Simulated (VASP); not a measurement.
# RbZn4As3 (P4/mmm) in VASP: single point with r2SCAN

Aim: the single point of RbZn4As3 with r2SCAN.

All numbers are computed with VASP 6.6.1; they aren't measurements. Logs are shortened: lines on timing, memory, paths and dates and some standing lists are left out, and cuts for length are marked.

### Step 1. The cell of the first run

It takes space group P4/mmm (No. 123, tetragonal). Conventional cell: a = 4.212 Å, b = 4.212 Å, c = 10.455 Å, α = 90.00°, β = 90.00°, γ = 90.00°. Within 4.8 Å of Rb (site symmetry 4/mmm) lie 8 As at 3.69 Å and 8 Zn at 4.14 Å and 4 Rb at 4.21 Å. Within 3.4 Å of Zn (site symmetry 2mm) lie 4 As at 2.52 to 2.68 Å and 5 Zn at 2.98 to 3.33 Å. Within 3.3 Å of As (site symmetry 4mm) lie 4 Zn at 2.52 Å. Within 3.5 Å of As (site symmetry 4/mmm) lie 8 Zn at 2.68 Å.

### Step 2. Single point, r2SCAN

POSCAR

```
RbZn4As3
1.0
    4.2115450000      0.0000000000      0.0000000000
    0.0000000000      4.2115450000      0.0000000000
    0.0000000000      0.0000000000     10.4546560000
Rb Zn As
1 4 3
Direct
    0.0000000000      0.0000000000      0.5000000000
    0.0000000000      0.5000000000      0.1591200000
    0.5000000000      0.0000000000      0.1591200000
    0.0000000000      0.5000000000      0.8408800000
    0.5000000000      0.0000000000      0.8408800000
    0.5000000000      0.5000000000      0.2923300000
    0.5000000000      0.5000000000      0.7076700000
    0.0000000000      0.0000000000      0.0000000000
```

INCAR.step1

```
SYSTEM = RbZn4As3
PREC = Accurate
ENCUT = 520
ISMEAR = 0
SIGMA = 0.0718
LREAL = .FALSE.
LASPH = .TRUE.
NELM = 80
NBANDS = 46
GGA = PE
ALGO = Normal
EDIFF = 1E-4
LWAVE = .TRUE.
LCHARG = .FALSE.
```

INCAR.step2

```
SYSTEM = RbZn4As3
PREC = Accurate
ENCUT = 520
EDIFF = 1E-7
ISMEAR = 0
SIGMA = 0.0718
LREAL = .FALSE.
LASPH = .TRUE.
NELM = 80
ALGO = Normal
ISIF = 2
LWAVE = .FALSE.
LCHARG = .FALSE.
METAGGA = R2SCAN
LMIXTAU = .TRUE.
NBANDS = 46
ISTART = 1
```

KPOINTS

```
regular mesh
0
G
  6 6 3
  0 0 0
```

Potentials or basis: VASP PAW PBE potentials, release 64 (Rb_sv, Zn, As).

Started as:

```bash
cat potpaw_PBE.64/Rb_sv/POTCAR potpaw_PBE.64/Zn/POTCAR potpaw_PBE.64/As/POTCAR > POTCAR
cp INCAR.step1 INCAR
mpirun -np 1 vasp_std > vasp.out
cp INCAR.step2 INCAR
mpirun -np 1 vasp_std > vasp.out
```

OUTCAR:

```text
SYSTEM = RbZn4As3
   PREC = Accurate
   ENCUT = 520
   EDIFF = 1E-7
   ISMEAR = 0
   LREAL = .FALSE.
   LASPH = .TRUE.
   NELM = 80
   ISIF = 2
   METAGGA = R2SCAN
   ISTART = 1

 ion  position               nearest neighbor table
   1  0.000  0.000  0.500-   6 3.69   7 3.69   6 3.69   7 3.69   6 3.69   7 3.69   6 3.69   7 3.69
                             4 4.14   5 4.14   3 4.14   5 4.14   2 4.14   3 4.14   2 4.14   4 4.14
   2  0.000  0.500  0.159-   6 2.52   6 2.52   8 2.68   8 2.68   3 2.98   3 2.98   3 2.98   3 2.98
                             1 4.14   1 4.14
   3  0.500  0.000  0.159-   6 2.52   6 2.52   8 2.68   8 2.68   2 2.98   2 2.98   2 2.98   2 2.98
                             1 4.14   1 4.14
   4  0.000  0.500  0.841-   7 2.52   7 2.52   8 2.68   8 2.68   5 2.98   5 2.98   5 2.98   5 2.98
                             1 4.14   1 4.14
   5  0.500  0.000  0.841-   7 2.52   7 2.52   8 2.68   8 2.68   4 2.98   4 2.98   4 2.98   4 2.98
                             1 4.14   1 4.14
   6  0.500  0.500  0.292-   2 2.52   3 2.52   3 2.52   2 2.52   1 3.69   1 3.69   1 3.69   1 3.69

   7  0.500  0.500  0.708-   4 2.52   5 2.52   5 2.52   4 2.52   1 3.69   1 3.69   1 3.69   1 3.69

   8  0.000  0.000  0.000-   2 2.68   3 2.68   4 2.68   5 2.68   2 2.68   4 2.68   3 2.68   5 2.68

  LATTYP: Found a simple tetragonal cell.
 ALAT       =     4.2115450000
 C/A-ratio  =     2.4823802191

  Lattice vectors:

 A1 = (   4.2115450000,   0.0000000000,   0.0000000000)
 A2 = (   0.0000000000,   4.2115450000,   0.0000000000)
 A3 = (   0.0000000000,   0.0000000000,  10.4546560000)

Analysis of symmetry for initial positions (statically):
=====================================================================
 Subroutine PRICEL returns:
 Original cell was already a primitive cell.

 Routine SETGRP: Setting up the symmetry group for a
 simple tetragonal supercell.

 Subroutine GETGRP returns: Found 16 space group operations
 (whereof 16 operations were pure point group operations)
 out of a pool of 16 trial point group operations.

The static configuration has the point symmetry D_4h.

Analysis of symmetry for dynamics (positions and initial velocities):
=====================================================================
 Subroutine PRICEL returns:
 Original cell was already a primitive cell.

 Routine SETGRP: Setting up the symmetry group for a
 simple tetragonal supercell.

 Subroutine GETGRP returns: Found 16 space group operations
 (whereof 16 operations were pure point group operations)
 out of a pool of 16 trial point group operations.

The dynamic configuration has the point symmetry D_4h.

 Subroutine INISYM returns: Found 16 space group operations
 (whereof 16 operations are pure point group operations),
 and found     1 'primitive' translations

----------------------------------------------------------------------------------------

                                     Primitive cell

  volume of cell :     185.4354

  direct lattice vectors                    reciprocal lattice vectors
     4.211545000  0.000000000  0.000000000     0.237442554  0.000000000  0.000000000
     0.000000000  4.211545000  0.000000000     0.000000000  0.237442554  0.000000000
     0.000000000  0.000000000 10.454656000     0.000000000  0.000000000  0.095651163

  length of vectors
     4.211545000  4.211545000 10.454656000     0.237442554  0.237442554  0.095651163

  position of ions in fractional coordinates (direct lattice)
     0.000000000  0.000000000  0.500000000
     0.000000000  0.500000000  0.159120000
     0.500000000  0.000000000  0.159120000
     0.000000000  0.500000000  0.840880000
     0.500000000  0.000000000  0.840880000
     0.500000000  0.500000000  0.292330000
     0.500000000  0.500000000  0.707670000
     0.000000000  0.000000000  0.000000000

  ion indices of the primitive-cell ions
   primitive index   ion index
                 1           1
                 2           2
                 3           3
                 4           4
                 5           5
                 6           6
                 7           7
                 8           8

----------------------------------------------------------------------------------------

 KPOINTS: regular mesh

Automatic generation of k-mesh.
 Grid dimensions read from file:
 generate k-points for:    6    6    3

 Generating k-lattice:

  Cartesian coordinates                     Fractional coordinates (reciprocal lattice)
     0.039573759  0.000000000  0.000000000     0.166666667  0.000000000  0.000000000
     0.000000000  0.039573759  0.000000000     0.000000000  0.166666667  0.000000000
     0.000000000  0.000000000  0.031883721     0.000000000  0.000000000  0.333333333

  Length of vectors
     0.039573759  0.039573759  0.031883721

  Shift w.r.t. Gamma in fractional coordinates (k-lattice)
     0.000000000  0.000000000  0.000000000

 Subroutine IBZKPT returns following result:
 ===========================================

 Found     20 irreducible k-points:

 Following reciprocal coordinates:
            Coordinates               Weight
  0.000000  0.000000  0.000000      1.000000
  0.166667  0.000000  0.000000      4.000000
  0.333333  0.000000  0.000000      4.000000
  0.500000  0.000000  0.000000      2.000000
  0.166667  0.166667  0.000000      4.000000
  0.333333  0.166667  0.000000      8.000000
[... 12 lines left out ...]
  0.500000  0.333333  0.333333      8.000000
  0.500000  0.500000  0.333333      2.000000
   k-points           NKPTS =     20   k-points in BZ     NKDIM =     20   number of bands    NBANDS=     46
   number of dos      NEDOS =    301   number of ions     NIONS =      8
   total plane-waves  NPLWV =  81920
   dimension x,y,z NGX =    32 NGY =   32 NGZ =   80
   dimension x,y,z NGXF=    64 NGYF=   64 NGZF=  160
   ions per type =               1   4   3
   NGX,Y,Z   is equivalent  to a cutoff of  12.63, 12.63, 12.72 a.u.
   NGXF,Y,Z  is equivalent  to a cutoff of  25.26, 25.26, 25.44 a.u.
 SYSTEM =  RbZn4As3
   PREC   = accura    normal or accurate (medium, high low for compatibility)
   ISTART =      1    job   : 0-new  1-cont  2-samecut
   ICHARG =      0    charge: 1-file 2-atom 10-const
   ISPIN  =      1    spin polarized calculation?
   LNONCOLLINEAR =      F non collinear calculations
   LSORBIT =      F    spin-orbit coupling
   LASPH  =      T    aspherical Exc in radial PAW
   ENCUT  =  520.0 eV  38.22 Ry    6.18 a.u.   7.83  7.83 19.44*2*pi/ulx,y,z
   NELM   =     80;   NELMIN=  2; NELMDL=  0     # of ELM steps
   EDIFF  = 0.1E-06   stopping-criterion for ELM
   LREAL  =      F    real-space projection
   EDIFFG = 0.1E-05   stopping-criterion for IOM
   NSW    =      0    number of steps for IOM
   IBRION =     -1    ionic relax: 0-MD 1-quasi-New 2-CG
   NFREE  =      0    steps in history (QN), initial steepest desc. (CG)
   ISIF   =      2    stress and relaxation
   ISYM   =      2    0-nonsym 1-usesym 2-fastsym
   POTIM  = 0.5000    time-step for ionic-motion
   TEBEG  =    0.0;   TEEND  =   0.0 temperature during run
   PSTRESS=    0.0 pullay stress
   NELECT =      72.0000    total number of electrons
   NUPDOWN=      -1.0000    fix difference up-down
   EMIN   =  10.00;   EMAX   =-10.00  energy-range for DOS
   EFERMI =   0.00;   METHOD = LEGACY
   ISMEAR =     0;   SIGMA  =   0.07  broadening in eV -4-tet -1-fermi 0-gaus
   EFERMI_NEDOS =   21; number of points for ismear=-14 and -15
   IALGO  =     38    algorithm
   IMIX   =      4    mixing-type and parameters
     AMIX     =   0.40;   BMIX     =  1.00
     AMIX_MAG =   1.60;   BMIX_MAG =  1.00
  volume/ion in A,a.u.               =      23.18       156.42
  Fermi-wavevector in a.u.,A,eV,Ry     =   1.194322  2.256941 19.407420  1.426405
  Thomas-Fermi vector in A             =   2.330315
   LORBIT       =      0    0 simple, 1 ext, 2 COOP (PROOUT), +10 PAW based schemes
   METAGGA = R2SCAN    functional components
   LHFCALC =     F    Hartree Fock is set to
   AEXX    =    0.0000 exact exchange contribution
   IVDW    =     0    specifies the selected vdW correction
   LEPSILON=     F    determine dielectric tensor
   LRPA    =     F    only Hartree local field effects (RPA)
 non-spin polarized calculation
 Gauss-broadening in eV      SIGMA  =   0.07
  energy-cutoff  :      520.00
  volume of cell :      185.44
 maximum number of plane-waves:      5011
 NGX is ok and might be reduce to    32
   NGX = 15   NGY = 15   NGZ = 39

 number of electron      72.0000032 magnetization

 Free energy of the ion-electron system (eV)
  ---------------------------------------------------
  ext. energy  EPLUGINS =         0.00000000
  ---------------------------------------------------
  free energy    TOTEN  =       -96.70648068 eV

  energy without entropy =      -96.70641239  energy(sigma->0) =      -96.70644654

 E-fermi :   2.4028     XC(G=0):  -9.9218

 val. band max:        2.2670119305   @ k =   0.0000   0.0000   0.0000
 cond. band min:       2.5284501675   @ k =   0.0000   0.0000   0.0000
 fundamental gap:      0.2614382370
 Fermi energy:         2.4028336016

 k-point     1 :       0.0000    0.0000    0.0000
  band No.  band energies     occupation
      1     -26.0909      2.00000
      2     -10.2645      2.00000
      3     -10.0033      2.00000
      4      -9.5469      2.00000
      5      -9.5469      2.00000
      6      -8.9846      2.00000
[... 38 lines left out ...]
     45       7.6476      0.00000
     46       7.9976      0.00000

 k-point     2 :       0.1667    0.0000    0.0000
  band No.  band energies     occupation
      1     -26.0871      2.00000
      2     -10.1348      2.00000
      3      -9.9221      2.00000
      4      -9.6430      2.00000
      5      -9.5392      2.00000
      6      -8.9606      2.00000
[... 874 lines left out ...]
 k-point    20 :       0.5000    0.5000    0.3333
  band No.  band energies     occupation
      1     -26.0610      2.00000
      2      -9.7914      2.00000
      3      -9.7914      2.00000
      4      -9.6096      2.00000
      5      -9.0379      2.00000
      6      -8.5333      2.00000
[... 38 lines left out ...]
     45       9.3755      0.00000
     46       9.3755      0.00000

------------------------ aborting loop because EDIFF is reached ----------------------------------------

  FORCE on cell =-STRESS in cart. coord.  units (eV):
  Direction    XX          YY          ZZ          XY          YZ          ZX
  --------------------------------------------------------------------------------------
  -------------------------------------------------------------------------------------
  Total       -2.6011985     -2.6011985     -2.0013740      0.0000000      0.0000000     -0.0000000
  in kB      -22.4745723    -22.4745723    -17.2920387      0.0000000      0.0000000     -0.0000000
  external PRESSURE =     -20.7470611 kB  Pullay stress =       0.0000000 kB

 VOLUME and BASIS-vectors are now :
 -----------------------------------------------------------------------------
  energy-cutoff  :      520.00
  volume of cell :      185.44
      direct lattice vectors                 reciprocal lattice vectors
     4.211545000  0.000000000  0.000000000     0.237442554  0.000000000  0.000000000
     0.000000000  4.211545000  0.000000000     0.000000000  0.237442554  0.000000000
     0.000000000  0.000000000 10.454656000     0.000000000  0.000000000  0.095651163

 POSITION                                       TOTAL-FORCE (eV/Angst)
 -----------------------------------------------------------------------------------
      0.00000      0.00000      5.22733         0.000000     -0.000000      0.000000
      0.00000      2.10577      1.66354         0.000000      0.000000      0.022419
      2.10577      0.00000      1.66354        -0.000000     -0.000000      0.022419
      0.00000      2.10577      8.79111         0.000000      0.000000     -0.022419
      2.10577      0.00000      8.79111         0.000000     -0.000000     -0.022419
      2.10577      2.10577      3.05621         0.000000      0.000000     -0.356713
      2.10577      2.10577      7.39845         0.000000     -0.000000      0.356713
      0.00000      0.00000      0.00000         0.000000     -0.000000      0.000000
 -----------------------------------------------------------------------------------
    total drift:                                0.000000      0.000000     -0.000000

  FREE ENERGIE OF THE ION-ELECTRON SYSTEM (eV)
  ---------------------------------------------------
  free  energy   TOTEN  =       -96.7064806793 eV

  energy  without entropy=      -96.7064123932  energy(sigma->0) =      -96.70644654
```

Run time: 17 min. Hardware: 1 thread of Intel Xeon 8259CL, shared host; peak memory 0.4 GiB.

Results:

```
Free energy            : -96.7065 eV
Pressure               : -2.1 GPa
Largest force          : 0.357 eV/Å
Band gap on the k mesh : 0.26 eV
```

Forces on the atoms (eV/Å):
```
Rb   0.000  0.000  0.000
Zn   0.000  0.000  0.022
Zn   0.000  0.000  0.022
Zn   0.000  0.000 -0.022
Zn   0.000  0.000 -0.022
As   0.000  0.000 -0.357
As   0.000  0.000  0.357
As   0.000  0.000  0.000
```

Stress tensor (GPa, compression positive):
```
-2.25  0.00  0.00
 0.00 -2.25  0.00
 0.00  0.00 -1.73
```

Caveat: semilocal functionals underestimate gaps, and a narrow one can read as zero; the PAW data sets were made with another functional, which shifts forces and pressure a little. A k mesh can miss the band edges.
